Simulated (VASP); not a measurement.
# InF3 (R-3c) in VASP: single point with r2SCAN

Aim: the single point of InF3 with r2SCAN.

Program: VASP 6.6.1. These are calculated values, not measurements. Logs are shortened: lines on timing, memory, paths and dates and some standing lists are left out, and cuts for length are marked.

## Step 1: The cell of the first run

It takes space group R-3c (No. 167, trigonal). The conventional cell has a = 5.457 Å, b = 5.457 Å, c = 14.501 Å, α = 90.00°, β = 90.00°, γ = 120.00°. Within 2.7 Å of In (site symmetry -3) lie 6 F at 2.07 Å. F (site symmetry 2) has 2 In at 2.07 Å within 2.7 Å.

## Step 2: Single point, r2SCAN

File POSCAR:

```
InF3
1.0
    5.4568810000      0.0000000000      0.0000000000
   -2.7284400000      4.7258000000      0.0000000000
   -2.7284400000      1.5752670000      4.8337620000
In F
2 6
Direct
    0.0000000000      0.0000000000      0.0000000000
    0.5000000000      0.5000000000      0.5000000000
    0.8584000000      0.7500000000      0.7500000000
    0.2500000000      0.3584000000      0.7500000000
    0.6416000000      0.1416000000      0.7500000000
    0.1416000000      0.2500000000      0.2500000000
    0.7500000000      0.6416000000      0.2500000000
    0.3584000000      0.8584000000      0.2500000000
```

File INCAR.step1:

```
ALGO     = Normal         # electronic algorithm
EDIFF    = 1E-4           # SCF threshold, eV
ENCUT    = 520            # plane-wave cutoff, eV
GGA      = PE             # functional
ISMEAR   = -1             # smearing method
LASPH    = True           # aspherical terms in the spheres
LCHARG   = False          # write CHGCAR
LREAL    = False          # projectors in reciprocal space
LWAVE    = True           # write WAVECAR
NBANDS   = 44             # bands
NELM     = 100            # most SCF steps
PREC     = Accurate       # precision mode
SIGMA    = 0.0488         # smearing width, eV
```

File INCAR.step2:

```
ALGO     = Normal         # electronic algorithm
EDIFF    = 1E-7           # SCF threshold, eV
ENCUT    = 520            # plane-wave cutoff, eV
ISIF     = 2              # what is computed and relaxed
ISMEAR   = -1             # smearing method
ISTART   = 1            
LASPH    = True           # aspherical terms in the spheres
LCHARG   = False          # write CHGCAR
LMIXTAU  = True         
LREAL    = False          # projectors in reciprocal space
LWAVE    = False          # write WAVECAR
METAGGA  = R2SCAN         # meta-GGA
NBANDS   = 44             # bands
NELM     = 100            # most SCF steps
PREC     = Accurate       # precision mode
SIGMA    = 0.0488         # smearing width, eV
```

File KPOINTS:

```
k-points
0
Gamma
  6 6 6
```

Potentials or basis: VASP PAW PBE potentials, release 64 (In_d, F).

Launch:

```
$ cat potpaw_PBE.64/In_d/POTCAR potpaw_PBE.64/F/POTCAR > POTCAR
$ cp INCAR.step1 INCAR
$ mpirun -np 1 vasp_std > vasp.out
$ cp INCAR.step2 INCAR
$ mpirun -np 1 vasp_std > vasp.out
```

OUTCAR:

```text
EDIFF = 1E-7
   ENCUT = 520
   ISIF = 2
   ISMEAR = -1
   ISTART = 1
   LASPH = True
   LREAL = False
   METAGGA = R2SCAN
   NELM = 100
   PREC = Accurate

 ion  position               nearest neighbor table
   1  0.000  0.000  0.000-   5 2.07   8 2.07   7 2.07   4 2.07   3 2.07   6 2.07   2 3.97   2 3.97
                             2 3.97   2 3.97   2 3.97   2 3.97
   2  0.500  0.500  0.500-   4 2.07   7 2.07   5 2.07   8 2.07   3 2.07   6 2.07   1 3.97   1 3.97
                             1 3.97   1 3.97   1 3.97   1 3.97
   3  0.858  0.750  0.750-   1 2.07   2 2.07
   4  0.250  0.358  0.750-   2 2.07   1 2.07
   5  0.642  0.142  0.750-   1 2.07   2 2.07
   6  0.142  0.250  0.250-   1 2.07   2 2.07
   7  0.750  0.642  0.250-   2 2.07   1 2.07
   8  0.358  0.858  0.250-   1 2.07   2 2.07

  LATTYP: Found a trigonal (rhomboedric) cell.
 ALAT       =     5.7698451675
 COS(alpha) =     0.5527698865

  Lattice vectors:

 A1 = (  -0.0000000000,  -3.1505330000,   4.8337620000)
 A2 = (   2.7284410000,   1.5752670000,   4.8337620000)
 A3 = (  -2.7284400000,   1.5752670000,   4.8337620000)

Analysis of symmetry for initial positions (statically):
=====================================================================
 Subroutine PRICEL returns:
 Original cell was already a primitive cell.

 Routine SETGRP: Setting up the symmetry group for a
 trigonal (rhombohedral) supercell.

 Subroutine GETGRP returns: Found 12 space group operations
 (whereof  6 operations were pure point group operations)
 out of a pool of 12 trial point group operations.

The static configuration has the point symmetry S_6 .
 The point group associated with its full space group is D_3d.

Analysis of symmetry for dynamics (positions and initial velocities):
=====================================================================
 Subroutine PRICEL returns:
 Original cell was already a primitive cell.

 Routine SETGRP: Setting up the symmetry group for a
 trigonal (rhombohedral) supercell.

 Subroutine GETGRP returns: Found 12 space group operations
 (whereof  6 operations were pure point group operations)
 out of a pool of 12 trial point group operations.

The dynamic configuration has the point symmetry S_6 .
 The point group associated with its full space group is D_3d.

 Subroutine INISYM returns: Found 12 space group operations
 (whereof  6 operations are pure point group operations),
 and found     1 'primitive' translations

----------------------------------------------------------------------------------------

                                     Primitive cell

  volume of cell :     124.6537

  direct lattice vectors                    reciprocal lattice vectors
     5.456881000  0.000000000  0.000000000     0.183254867  0.105802173  0.068959381
    -2.728440000  4.725800000  0.000000000     0.000000000  0.211604384 -0.068959416
    -2.728440000  1.575267000  4.833762000     0.000000000  0.000000000  0.206878204

  length of vectors
     5.456881000  5.456882853  5.769844541     0.222557503  0.222557446  0.206878204

  position of ions in fractional coordinates (direct lattice)
     0.000000000  0.000000000  0.000000000
     0.500000000  0.500000000  0.500000000
     0.858400000  0.750000000  0.750000000
     0.250000000  0.358400000  0.750000000
     0.641600000  0.141600000  0.750000000
     0.141600000  0.250000000  0.250000000
     0.750000000  0.641600000  0.250000000
     0.358400000  0.858400000  0.250000000

  ion indices of the primitive-cell ions
   primitive index   ion index
                 1           1
                 2           2
                 3           3
                 4           4
                 5           5
                 6           6
                 7           7
                 8           8

----------------------------------------------------------------------------------------

 KPOINTS: k-points

Automatic generation of k-mesh.
 Grid dimensions read from file:
 generate k-points for:    6    6    6

 Generating k-lattice:

  Cartesian coordinates                     Fractional coordinates (reciprocal lattice)
     0.030542478  0.017633695  0.011493230     0.166666667  0.000000000 -0.000000000
     0.000000000  0.035267397 -0.011493236     0.000000000  0.166666667  0.000000000
     0.000000000  0.000000000  0.034479701     0.000000000  0.000000000  0.166666667

  Length of vectors
     0.037092917  0.037092908  0.034479701

  Shift w.r.t. Gamma in fractional coordinates (k-lattice)
     0.000000000  0.000000000  0.000000000

 Subroutine IBZKPT returns following result:
 ===========================================

 Found     32 irreducible k-points:

 Following reciprocal coordinates:
            Coordinates               Weight
  0.000000  0.000000  0.000000      1.000000
  0.166667  0.000000  0.000000      6.000000
  0.333333 -0.000000 -0.000000      6.000000
  0.500000 -0.000000  0.000000      3.000000
  0.166667  0.166667 -0.000000      6.000000
  0.333333  0.166667 -0.000000     12.000000
[... 16 lines left out ...]
  0.500000  0.500000  0.166667      6.000000
  0.166667 -0.333333  0.166667     12.000000
 [... further k-points ...]
   k-points           NKPTS =     32   k-points in BZ     NKDIM =     32   number of bands    NBANDS=     44
   number of dos      NEDOS =    301   number of ions     NIONS =      8
   total plane-waves  NPLWV =  84672
   dimension x,y,z NGX =    42 NGY =   42 NGZ =   48
   dimension x,y,z NGXF=    84 NGYF=   84 NGZF=   96
   ions per type =               2   6
   NGX,Y,Z   is equivalent  to a cutoff of  12.80, 12.80, 13.83 a.u.
   NGXF,Y,Z  is equivalent  to a cutoff of  25.59, 25.59, 27.66 a.u.
 SYSTEM =  unknown system
   PREC   = accura    normal or accurate (medium, high low for compatibility)
   ISTART =      1    job   : 0-new  1-cont  2-samecut
   ICHARG =      0    charge: 1-file 2-atom 10-const
   ISPIN  =      1    spin polarized calculation?
   LNONCOLLINEAR =      F non collinear calculations
   LSORBIT =      F    spin-orbit coupling
   LASPH  =      T    aspherical Exc in radial PAW
   ENCUT  =  520.0 eV  38.22 Ry    6.18 a.u.  10.15 10.15 10.73*2*pi/ulx,y,z
   NELM   =    100;   NELMIN=  2; NELMDL=  0     # of ELM steps
   EDIFF  = 0.1E-06   stopping-criterion for ELM
   LREAL  =      F    real-space projection
   EDIFFG = 0.1E-05   stopping-criterion for IOM
   NSW    =      0    number of steps for IOM
   IBRION =     -1    ionic relax: 0-MD 1-quasi-New 2-CG
   NFREE  =      0    steps in history (QN), initial steepest desc. (CG)
   ISIF   =      2    stress and relaxation
   ISYM   =      2    0-nonsym 1-usesym 2-fastsym
   POTIM  = 0.5000    time-step for ionic-motion
   TEBEG  =    0.0;   TEEND  =   0.0 temperature during run
   PSTRESS=    0.0 pullay stress
   NELECT =      68.0000    total number of electrons
   NUPDOWN=      -1.0000    fix difference up-down
   EMIN   =  10.00;   EMAX   =-10.00  energy-range for DOS
   EFERMI =   0.00;   METHOD = LEGACY
   ISMEAR =    -1;   SIGMA  =   0.05  broadening in eV -4-tet -1-fermi 0-gaus
   EFERMI_NEDOS =   21; number of points for ismear=-14 and -15
   IALGO  =     38    algorithm
   IMIX   =      4    mixing-type and parameters
     AMIX     =   0.40;   BMIX     =  1.00
     AMIX_MAG =   1.60;   BMIX_MAG =  1.00
  volume/ion in A,a.u.               =      15.58       105.15
  Fermi-wavevector in a.u.,A,eV,Ry     =   1.337651  2.527794 24.345038  1.789310
  Thomas-Fermi vector in A             =   2.466183
   LORBIT       =      0    0 simple, 1 ext, 2 COOP (PROOUT), +10 PAW based schemes
   METAGGA = R2SCAN    functional components
   LHFCALC =     F    Hartree Fock is set to
   AEXX    =    0.0000 exact exchange contribution
   IVDW    =     0    specifies the selected vdW correction
   LEPSILON=     F    determine dielectric tensor
   LRPA    =     F    only Hartree local field effects (RPA)
 non-spin polarized calculation
  energy-cutoff  :      520.00
  volume of cell :      124.65
 maximum number of plane-waves:      3378
 NGX is ok and might be reduce to    42
   NGX = 21   NGY = 21   NGZ = 21

 number of electron      68.0000058 magnetization

 Free energy of the ion-electron system (eV)
  ---------------------------------------------------
  ext. energy  EPLUGINS =         0.00000000
  ---------------------------------------------------
  free energy    TOTEN  =       -85.97264114 eV

  energy without entropy =      -85.97264114  energy(sigma->0) =      -85.97264114

 E-fermi :  -0.9803     XC(G=0):  -9.3485

 val. band max:       -2.1722561284   @ k =   0.5000   0.5000  -0.0000
 cond. band min:       2.9700697448   @ k =   0.0000   0.0000   0.0000
 fundamental gap:      5.1423258732
 Fermi energy:        -0.9802546968

 k-point     1 :       0.0000    0.0000    0.0000
  band No.  band energies     occupation
      1     -23.5972      2.00000
      2     -23.2092      2.00000
      3     -23.2092      2.00000
      4     -23.0937      2.00000
      5     -23.0579      2.00000
      6     -23.0579      2.00000
[... 36 lines left out ...]
     43      12.9823      0.00000
     44      13.2755      0.00000

 k-point     2 :       0.1667    0.0000    0.0000
  band No.  band energies     occupation
      1     -23.5623      2.00000
      2     -23.2019      2.00000
      3     -23.2016      2.00000
      4     -23.1072      2.00000
      5     -23.0883      2.00000
      6     -23.0696      2.00000
[... 36 lines left out ...]
     43      12.8048      0.00000
     44      13.4231      0.00000

 k-point     3 :       0.3333   -0.0000   -0.0000
  band No.  band energies     occupation
      1     -23.4666      2.00000
      2     -23.2079      2.00000
      3     -23.1809      2.00000
      4     -23.1685      2.00000
      5     -23.1189      2.00000
      6     -23.0997      2.00000
[... 36 lines left out ...]
     43      12.3369      0.00000
     44      13.9585      0.00000

 k-point     4 :       0.5000   -0.0000    0.0000
  band No.  band energies     occupation
      1     -23.3349      2.00000
      2     -23.3349      2.00000
      3     -23.1552      2.00000
      4     -23.1552      2.00000
      5     -23.1341      2.00000
      6     -23.1341      2.00000
[... 882 lines left out ...]
     43      13.4778      0.00000
     44      13.5587      0.00000

 k-point    23 :       0.5000    0.5000    0.1667
  band No.  band energies     occupation
      1     -23.4236      2.00000
      2     -23.2932      2.00000
      3     -23.1878      2.00000
      4     -23.1265      2.00000
      5     -23.1128      2.00000
      6     -23.0948      2.00000
[... 36 lines left out ...]
     43      13.1404      0.00000
     44      13.7428      0.00000

 k-point    24 :       0.1667   -0.3333    0.1667
  band No.  band energies     occupation
      1     -23.4357      2.00000
      2     -23.2740      2.00000
      3     -23.1811      2.00000
      4     -23.1392      2.00000
      5     -23.1171      2.00000
      6     -23.0936      2.00000
[... 36 lines left out ...]
     43      13.3021      0.00000
     44      13.8699      0.00000

 [... further k-points ...]

------------------------ aborting loop because EDIFF is reached ----------------------------------------

  FORCE on cell =-STRESS in cart. coord.  units (eV):
  Direction    XX          YY          ZZ          XY          YZ          ZX
  --------------------------------------------------------------------------------------
  -------------------------------------------------------------------------------------
  Total        0.8565843      0.8565852      0.7169690      0.0000001      0.0000000      0.0000000
  in kB       11.0097031     11.0097144      9.2152232      0.0000012      0.0000006      0.0000006
  external PRESSURE =      10.4115469 kB  Pullay stress =       0.0000000 kB

 VOLUME and BASIS-vectors are now :
 -----------------------------------------------------------------------------
  energy-cutoff  :      520.00
  volume of cell :      124.65
      direct lattice vectors                 reciprocal lattice vectors
     5.456881000  0.000000000  0.000000000     0.183254867  0.105802173  0.068959381
    -2.728440000  4.725800000  0.000000000     0.000000000  0.211604384 -0.068959416
    -2.728440000  1.575267000  4.833762000     0.000000000  0.000000000  0.206878204

 POSITION                                       TOTAL-FORCE (eV/Angst)
 -----------------------------------------------------------------------------------
      0.00000      0.00000      0.00000         0.000000      0.000000      0.000000
      0.00000      3.15053      2.41688         0.000000      0.000000      0.000000
      0.59153      4.72580      3.62532         0.106214      0.000000      0.000000
     -1.65998      2.87518      3.62532        -0.053107      0.091984      0.000000
      1.06846      1.85062      3.62532        -0.053107     -0.091984     -0.000000
     -0.59153      1.57527      1.20844        -0.106214      0.000000      0.000000
      1.65998      3.42589      1.20844         0.053107     -0.091984      0.000000
     -1.06846      4.45044      1.20844         0.053107      0.091984      0.000000
 -----------------------------------------------------------------------------------
    total drift:                                0.000000     -0.000000     -0.000000

  FREE ENERGIE OF THE ION-ELECTRON SYSTEM (eV)
  ---------------------------------------------------
  free  energy   TOTEN  =       -85.9726411386 eV

  energy  without entropy=      -85.9726411386  energy(sigma->0) =      -85.97264114
```

Wall time 20 min (1 thread of Oxide Virtual Turin-like, shared host); peak memory 0.35 GiB.

What came out:

```
Free energy            : -85.9726 eV
Pressure               : 1.0 GPa
Largest force          : 0.106 eV/Å
Band gap on the k mesh : 5.14 eV, indirect (least direct gap 5.18 eV)
```

Forces on the atoms (eV/Å):
```
In   0.000  0.000  0.000
In   0.000  0.000  0.000
F    0.106  0.000  0.000
F   -0.053  0.092  0.000
F   -0.053 -0.092  0.000
F   -0.106  0.000  0.000
F    0.053 -0.092  0.000
F    0.053  0.092  0.000
```

Levels at points of the mesh, in eV from the valence-band top:
| k point | band 30 | band 31 | band 32 | band 33 | band 34 | band 35 | band 36 | band 37 | band 38 | band 39 |
| --- | --- | --- | --- | --- | --- | --- | --- | --- | --- | --- |
| (0.00, 0.00, 0.00) | -0.36 | -0.08 | -0.08 | -0.04 | -0.04 | 5.14 | 11.14 | 11.91 | 12.48 | 12.61 |
| (0.50, 0.00, 0.00) | -0.42 | -0.27 | -0.27 | -0.20 | -0.20 | 7.80 | 7.80 | 12.09 | 12.09 | 13.32 |
| (0.50, 0.50, 0.00) | -0.44 | -0.29 | -0.28 | -0.06 | 0.00 | 7.71 | 9.56 | 10.67 | 11.76 | 11.92 |
| (0.00, 0.00, 0.50) | -0.65 | -0.23 | -0.23 | -0.23 | -0.23 | 7.70 | 7.70 | 12.55 | 12.55 | 13.71 |

Caveat: the PAW data sets were made with another functional, which shifts forces and pressure a little; spin-orbit coupling is left out, which moves the levels of the heavy elements.
